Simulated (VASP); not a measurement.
# LuSb (Fm-3m) in VASP: notebook, part 2 of 3

VASP 6.6.1.

## (3) Single point, PBEsol

This run uses another cell than the first one, of 26.96 Å³/atom.

File INCAR:

```
PREC = Accurate
ENCUT = 520
EDIFF = 1E-6
ISMEAR = 0
SIGMA = 0.1
LREAL = F
LASPH = T
NELM = 60
ALGO = Normal
ISIF = 2
LWAVE = F
LCHARG = F
GGA = PS
NBANDS = 22
```

File KPOINTS:

```
Automatic mesh
0
Gamma
  12 12 12
```

File POSCAR:

```
LuSb
1.0
    0.0000000000      2.9985872497      2.9985872497
    2.9985872497      0.0000000000      2.9985872497
    2.9985872497      2.9985872497      0.0000000000
Lu Sb
1 1
Direct
    0.0000000000      0.0000000000      0.0000000000
    0.5000000000      0.5000000000      0.5000000000
```

Potentials or basis: VASP PAW PBE potentials, release 64 (Lu, Sb).

The run is started by

```
$ cat potpaw_PBE.64/Lu/POTCAR potpaw_PBE.64/Sb/POTCAR > POTCAR
$ mpirun -np 1 vasp_std > vasp.out
```

OUTCAR:

```text
PREC = Accurate
   ENCUT = 520
   EDIFF = 1E-6
   ISMEAR = 0
   LREAL = F
   LASPH = T
   NELM = 60
   ISIF = 2
   GGA = PS

 ion  position               nearest neighbor table
   1  0.000  0.000  0.000-   2 3.00   2 3.00   2 3.00   2 3.00   2 3.00   2 3.00
   2  0.500  0.500  0.500-   1 3.00   1 3.00   1 3.00   1 3.00   1 3.00   1 3.00

  LATTYP: Found a face centered cubic cell.
 ALAT       =     5.9971744994

  Lattice vectors:

 A1 = (   0.0000000000,   2.9985872497,   2.9985872497)
 A2 = (   2.9985872497,   0.0000000000,   2.9985872497)
 A3 = (   2.9985872497,   2.9985872497,   0.0000000000)

Analysis of symmetry for initial positions (statically):
=====================================================================
 Subroutine PRICEL returns:
 Original cell was already a primitive cell.

 Routine SETGRP: Setting up the symmetry group for a
 face centered cubic supercell.

 Subroutine GETGRP returns: Found 48 space group operations
 (whereof 48 operations were pure point group operations)
 out of a pool of 48 trial point group operations.

The static configuration has the point symmetry O_h .

Analysis of symmetry for dynamics (positions and initial velocities):
=====================================================================
 Subroutine PRICEL returns:
 Original cell was already a primitive cell.

 Routine SETGRP: Setting up the symmetry group for a
 face centered cubic supercell.

 Subroutine GETGRP returns: Found 48 space group operations
 (whereof 48 operations were pure point group operations)
 out of a pool of 48 trial point group operations.

The dynamic configuration has the point symmetry O_h .

 Subroutine INISYM returns: Found 48 space group operations
 (whereof 48 operations are pure point group operations),
 and found     1 'primitive' translations

----------------------------------------------------------------------------------------

                                     Primitive cell

  volume of cell :      53.9237

  direct lattice vectors                    reciprocal lattice vectors
     0.000000000  2.998587250  2.998587250    -0.166745190  0.166745190  0.166745190
     2.998587250  0.000000000  2.998587250     0.166745190 -0.166745190  0.166745190
     2.998587250  2.998587250  0.000000000     0.166745190  0.166745190 -0.166745190

  length of vectors
     4.240642756  4.240642756  4.240642756     0.288811141  0.288811141  0.288811141

  position of ions in fractional coordinates (direct lattice)
     0.000000000  0.000000000  0.000000000
     0.500000000  0.500000000  0.500000000

  ion indices of the primitive-cell ions
   primitive index   ion index
                 1           1
                 2           2

----------------------------------------------------------------------------------------

 KPOINTS: Automatic mesh

Automatic generation of k-mesh.
 Grid dimensions read from file:
 generate k-points for:   12   12   12

 Generating k-lattice:

  Cartesian coordinates                     Fractional coordinates (reciprocal lattice)
    -0.013895432  0.013895432  0.013895432     0.083333333  0.000000000  0.000000000
     0.013895432 -0.013895432  0.013895432     0.000000000  0.083333333  0.000000000
     0.013895432  0.013895432 -0.013895432     0.000000000  0.000000000  0.083333333

  Length of vectors
     0.024067595  0.024067595  0.024067595

  Shift w.r.t. Gamma in fractional coordinates (k-lattice)
     0.000000000  0.000000000  0.000000000

 Subroutine IBZKPT returns following result:
 ===========================================

 Found     72 irreducible k-points:

 Following reciprocal coordinates:
            Coordinates               Weight
  0.000000  0.000000  0.000000      1.000000
  0.083333  0.000000  0.000000      8.000000
  0.166667  0.000000  0.000000      8.000000
  0.250000  0.000000  0.000000      8.000000
  0.333333  0.000000  0.000000      8.000000
  0.416667  0.000000  0.000000      8.000000
[... 16 lines left out ...]
  0.500000  0.166667  0.000000     24.000000
 -0.416667  0.166667  0.000000     24.000000
 [... further k-points ...]
   k-points           NKPTS =     72   k-points in BZ     NKDIM =     72   number of bands    NBANDS=     22
   number of dos      NEDOS =    301   number of ions     NIONS =      2
   total plane-waves  NPLWV =  32768
   dimension x,y,z NGX =    32 NGY =   32 NGZ =   32
   dimension x,y,z NGXF=    64 NGYF=   64 NGZF=   64
   ions per type =               1   1
   NGX,Y,Z   is equivalent  to a cutoff of  12.54, 12.54, 12.54 a.u.
   NGXF,Y,Z  is equivalent  to a cutoff of  25.09, 25.09, 25.09 a.u.
 SYSTEM =  unknown system
   PREC   = accura    normal or accurate (medium, high low for compatibility)
   ISTART =      0    job   : 0-new  1-cont  2-samecut
   ICHARG =      2    charge: 1-file 2-atom 10-const
   ISPIN  =      1    spin polarized calculation?
   LNONCOLLINEAR =      F non collinear calculations
   LSORBIT =      F    spin-orbit coupling
   LASPH  =      T    aspherical Exc in radial PAW
   ENCUT  =  520.0 eV  38.22 Ry    6.18 a.u.   7.88  7.88  7.88*2*pi/ulx,y,z
   NELM   =     60;   NELMIN=  2; NELMDL= -5     # of ELM steps
   EDIFF  = 0.1E-05   stopping-criterion for ELM
   LREAL  =      F    real-space projection
   EDIFFG = 0.1E-04   stopping-criterion for IOM
   NSW    =      0    number of steps for IOM
   IBRION =     -1    ionic relax: 0-MD 1-quasi-New 2-CG
   NFREE  =      0    steps in history (QN), initial steepest desc. (CG)
   ISIF   =      2    stress and relaxation
   ISYM   =      2    0-nonsym 1-usesym 2-fastsym
   POTIM  = 0.5000    time-step for ionic-motion
   TEBEG  =    0.0;   TEEND  =   0.0 temperature during run
   PSTRESS=    0.0 pullay stress
   NELECT =      30.0000    total number of electrons
   NUPDOWN=      -1.0000    fix difference up-down
   EMIN   =  10.00;   EMAX   =-10.00  energy-range for DOS
   EFERMI =   0.00;   METHOD = LEGACY
   ISMEAR =     0;   SIGMA  =   0.10  broadening in eV -4-tet -1-fermi 0-gaus
   EFERMI_NEDOS =   21; number of points for ismear=-14 and -15
   IALGO  =     38    algorithm
   IMIX   =      4    mixing-type and parameters
     AMIX     =   0.40;   BMIX     =  1.00
     AMIX_MAG =   1.60;   BMIX_MAG =  1.00
  volume/ion in A,a.u.               =      26.96       181.95
  Fermi-wavevector in a.u.,A,eV,Ry     =   1.346445  2.544412 24.666188  1.812914
  Thomas-Fermi vector in A             =   2.474276
   LORBIT       =      0    0 simple, 1 ext, 2 COOP (PROOUT), +10 PAW based schemes
   GGA     = PS    functional components
   LHFCALC =     F    Hartree Fock is set to
   AEXX    =    0.0000 exact exchange contribution
   IVDW    =     0    specifies the selected vdW correction
   LEPSILON=     F    determine dielectric tensor
   LRPA    =     F    only Hartree local field effects (RPA)
 non-spin polarized calculation
 Gauss-broadening in eV      SIGMA  =   0.10
  energy-cutoff  :      520.00
  volume of cell :       53.92
 maximum number of plane-waves:      1475
   NGX = 15   NGY = 15   NGZ = 15

 number of electron      30.0000000 magnetization

 Free energy of the ion-electron system (eV)
  ---------------------------------------------------
  ext. energy  EPLUGINS =         0.00000000
  ---------------------------------------------------
  free energy    TOTEN  =       -11.55069951 eV

  energy without entropy =      -11.54932614  energy(sigma->0) =      -11.55001282

 E-fermi :   5.0420     XC(G=0): -10.6071

 val. band max:        5.0291866332   @ k =   0.0833   0.0000   0.0000
 cond. band min:       5.1431024266   @ k =   0.4167   0.3333   0.0000
 fundamental gap:      0.1139157934
 Fermi energy:         5.0420070247

 k-point     1 :       0.0000    0.0000    0.0000
  band No.  band energies     occupation
      1     -51.3583      2.00000
      2     -22.0121      2.00000
      3     -22.0121      2.00000
      4     -22.0121      2.00000
      5      -5.4781      2.00000
      6      -0.0955      2.00000
[... 14 lines left out ...]
     21       9.0479      0.00000
     22      11.8244      0.00000

 k-point     2 :       0.0833    0.0000    0.0000
  band No.  band energies     occupation
      1     -51.3582      2.00000
      2     -22.0170      2.00000
      3     -22.0123      2.00000
      4     -22.0123      2.00000
      5      -5.3917      2.00000
      6      -0.0966      2.00000
[... 14 lines left out ...]
     21       9.6489      0.00000
     22      12.0891      0.00000
[... 523 lines left out ...]
     21      11.0549      0.00000
     22      13.3028      0.00000

 k-point    24 :      -0.4167    0.1667    0.0000
  band No.  band energies     occupation
      1     -51.3566      2.00000
      2     -22.0779      2.00000
      3     -22.0294      2.00000
      4     -22.0182      2.00000
      5      -3.6287      2.00000
      6      -0.0820      2.00000
[... 14 lines left out ...]
     21      11.0016      0.00000
     22      13.6746      0.00000

 [... further k-points ...]
[... 5 lines left out ...]
  --------------------------------------------------------------------------------------
  -------------------------------------------------------------------------------------
  Total        0.0752186      0.0752186      0.0752186      0.0000000      0.0000000      0.0000000
  in kB        2.2348884      2.2348884      2.2348884      0.0000000      0.0000000      0.0000000
  external PRESSURE =       2.2348884 kB  Pullay stress =       0.0000000 kB

 VOLUME and BASIS-vectors are now :
 -----------------------------------------------------------------------------
  energy-cutoff  :      520.00
  volume of cell :       53.92
      direct lattice vectors                 reciprocal lattice vectors
     0.000000000  2.998587250  2.998587250    -0.166745190  0.166745190  0.166745190
     2.998587250  0.000000000  2.998587250     0.166745190 -0.166745190  0.166745190
     2.998587250  2.998587250  0.000000000     0.166745190  0.166745190 -0.166745190

 POSITION                                       TOTAL-FORCE (eV/Angst)
 -----------------------------------------------------------------------------------
      0.00000      0.00000      0.00000        -0.000000      0.000000     -0.000000
      2.99859      2.99859      2.99859         0.000000     -0.000000      0.000000
 -----------------------------------------------------------------------------------
    total drift:                                0.000000     -0.000000     -0.000000

  FREE ENERGIE OF THE ION-ELECTRON SYSTEM (eV)
  ---------------------------------------------------
  free  energy   TOTEN  =       -11.5506995052 eV

  energy  without entropy=      -11.5493261407  energy(sigma->0) =      -11.55001282
```

OSZICAR:

```text
N       E                     dE             d eps       ncg     rms          rms(c)
DAV:   1     0.136436999521E+03    0.13644E+03   -0.11870E+04  4304   0.413E+03
DAV:   2    -0.563921983951E+00   -0.13700E+03   -0.13162E+03  3590   0.461E+02
DAV:   3    -0.113481299191E+02   -0.10784E+02   -0.10654E+02  3782   0.828E+01
DAV:   4    -0.118041301061E+02   -0.45600E+00   -0.45412E+00  4634   0.147E+01
DAV:   5    -0.118127538723E+02   -0.86238E-02   -0.86217E-02  4160   0.200E+00    0.599E+00
DAV:   6    -0.115857627546E+02    0.22699E+00   -0.49362E-01  5206   0.194E+01    0.324E+00
DAV:   7    -0.115524250246E+02    0.33338E-01   -0.17273E-01  4934   0.296E+00    0.103E+00
DAV:   8    -0.115505769405E+02    0.18481E-02   -0.20354E-02  4736   0.171E+00    0.215E-01
DAV:   9    -0.115506344864E+02   -0.57546E-04   -0.10294E-03  4662   0.366E-01    0.866E-02
DAV:  10    -0.115507104072E+02   -0.75921E-04   -0.23137E-04  4452   0.128E-01    0.303E-02
DAV:  11    -0.115507009331E+02    0.94741E-05   -0.63913E-05  4556   0.554E-02    0.658E-03
DAV:  12    -0.115506996327E+02    0.13004E-05   -0.46842E-06  4352   0.166E-02    0.295E-03
DAV:  13    -0.115506995052E+02    0.12748E-06   -0.35135E-07  2496   0.394E-03
   1 F= -.11550700E+02 E0= -.11550013E+02  d E =-.137336E-02
```

stdout:

```text
POSCAR found type information on POSCAR LuSb
 POSCAR found :  2 types and       2 ions
 scaLAPACK will be used
 -----------------------------------------------------------------------------
|                                                                             |
|                                                                             |
|     You enforced a specific xc type in the INCAR file but a different       |
|     I HOPE YOU KNOW WHAT YOU ARE DOING!                                     |
|                                                                             |
 -----------------------------------------------------------------------------

 LDA part: xc-table for (Slater+PW92), standard interpolation
 POSCAR, INCAR and KPOINTS ok, starting setup
 FFT: planning ... GRIDC
 FFT: planning ... GRID_SOFT
 FFT: planning ... GRID
 WAVECAR not read
 entering main loop
```

Run time: 1.9 min. Hardware: 1 thread of Intel Xeon Platinum 8175M at 2.50GHz (Skylake/Cascade Lake), shared host; peak memory 0.24 GiB.

Results:

* Free energy: -11.5507 eV
* Pressure: 0.2 GPa
* Band gap on the k mesh: zero (bands 15 and 16 overlap by 1.56 eV)

Levels at points of the mesh, in eV from the Fermi level:
```csv
k point,band 13,band 14,band 15,band 16,band 17,band 18
"(0.00, 0.00, 0.00)",1.00,1.00,1.00,1.23,1.23,1.23
"(0.50, 0.00, 0.00)",-4.98,-1.85,-1.85,3.26,3.37,3.37
"(0.50, 0.50, 0.00)",-3.35,-0.82,-0.82,-0.56,1.83,3.02
```

Caveat: the PAW data sets were made with another functional, which shifts forces and pressure a little; spin-orbit coupling is left out, which moves the levels of the heavy elements.

## (4) Single point, PBEsol

This run uses another cell than the first one, of 26.94 Å³/atom.

File INCAR:

```
SYSTEM = LuSb
PREC = Accurate ; ENCUT = 520
EDIFF = 1E-6 ; ISMEAR = -1
SIGMA = 0.15 ; LREAL = .FALSE.
LASPH = .TRUE. ; NELM = 80
ALGO = Normal ; ISIF = 2
LWAVE = .FALSE. ; LCHARG = .TRUE.
GGA = PS ; LELF = .TRUE.
LVHAR = .TRUE. ; NBANDS = 22
```

File KPOINTS:

```
Automatic mesh
0
G
  12 12 12
  0 0 0
```

File POSCAR:

```
LuSb
1.0
    0.0000000000      2.9978880274      2.9978880274
    2.9978880274      0.0000000000      2.9978880274
    2.9978880274      2.9978880274      0.0000000000
Lu Sb
1 1
Direct
    0.0000000000      0.0000000000      0.0000000000
    0.5000000000      0.5000000000      0.5000000000
```

The run is started by

```
$ cat potpaw_PBE.64/Lu/POTCAR potpaw_PBE.64/Sb/POTCAR > POTCAR
$ mpirun -np 1 vasp_std > vasp.out
```

Wall time 1.7 min (1 thread of Intel Xeon Platinum 8175M at 2.50GHz (Skylake/Cascade Lake), shared host); peak memory 0.24 GiB.

The run converged. Its results:

- Free energy: -11.5615 eV
- Pressure: 0.3 GPa
- Band gap on the k mesh: zero (bands 15 and 16 overlap by 1.55 eV)

Levels at points of the mesh, in eV from the Fermi level:
| k point | band 13 | band 14 | band 15 | band 16 | band 17 | band 18 |
| --- | --- | --- | --- | --- | --- | --- |
| (0.00, 0.00, 0.00) | 0.96 | 0.96 | 0.96 | 1.19 | 1.19 | 1.19 |
| (0.50, 0.00, 0.00) | -5.02 | -1.89 | -1.89 | 3.23 | 3.34 | 3.34 |
| (0.50, 0.50, 0.00) | -3.39 | -0.86 | -0.86 | -0.60 | 1.80 | 2.99 |

Caveat: the PAW data sets were made with another functional, which shifts forces and pressure a little; spin-orbit coupling is left out, which moves the levels of the heavy elements.

[end of part 2 of 3]

The gap in the log of VASP goes by the Fermi energy; the results here count the filled bands.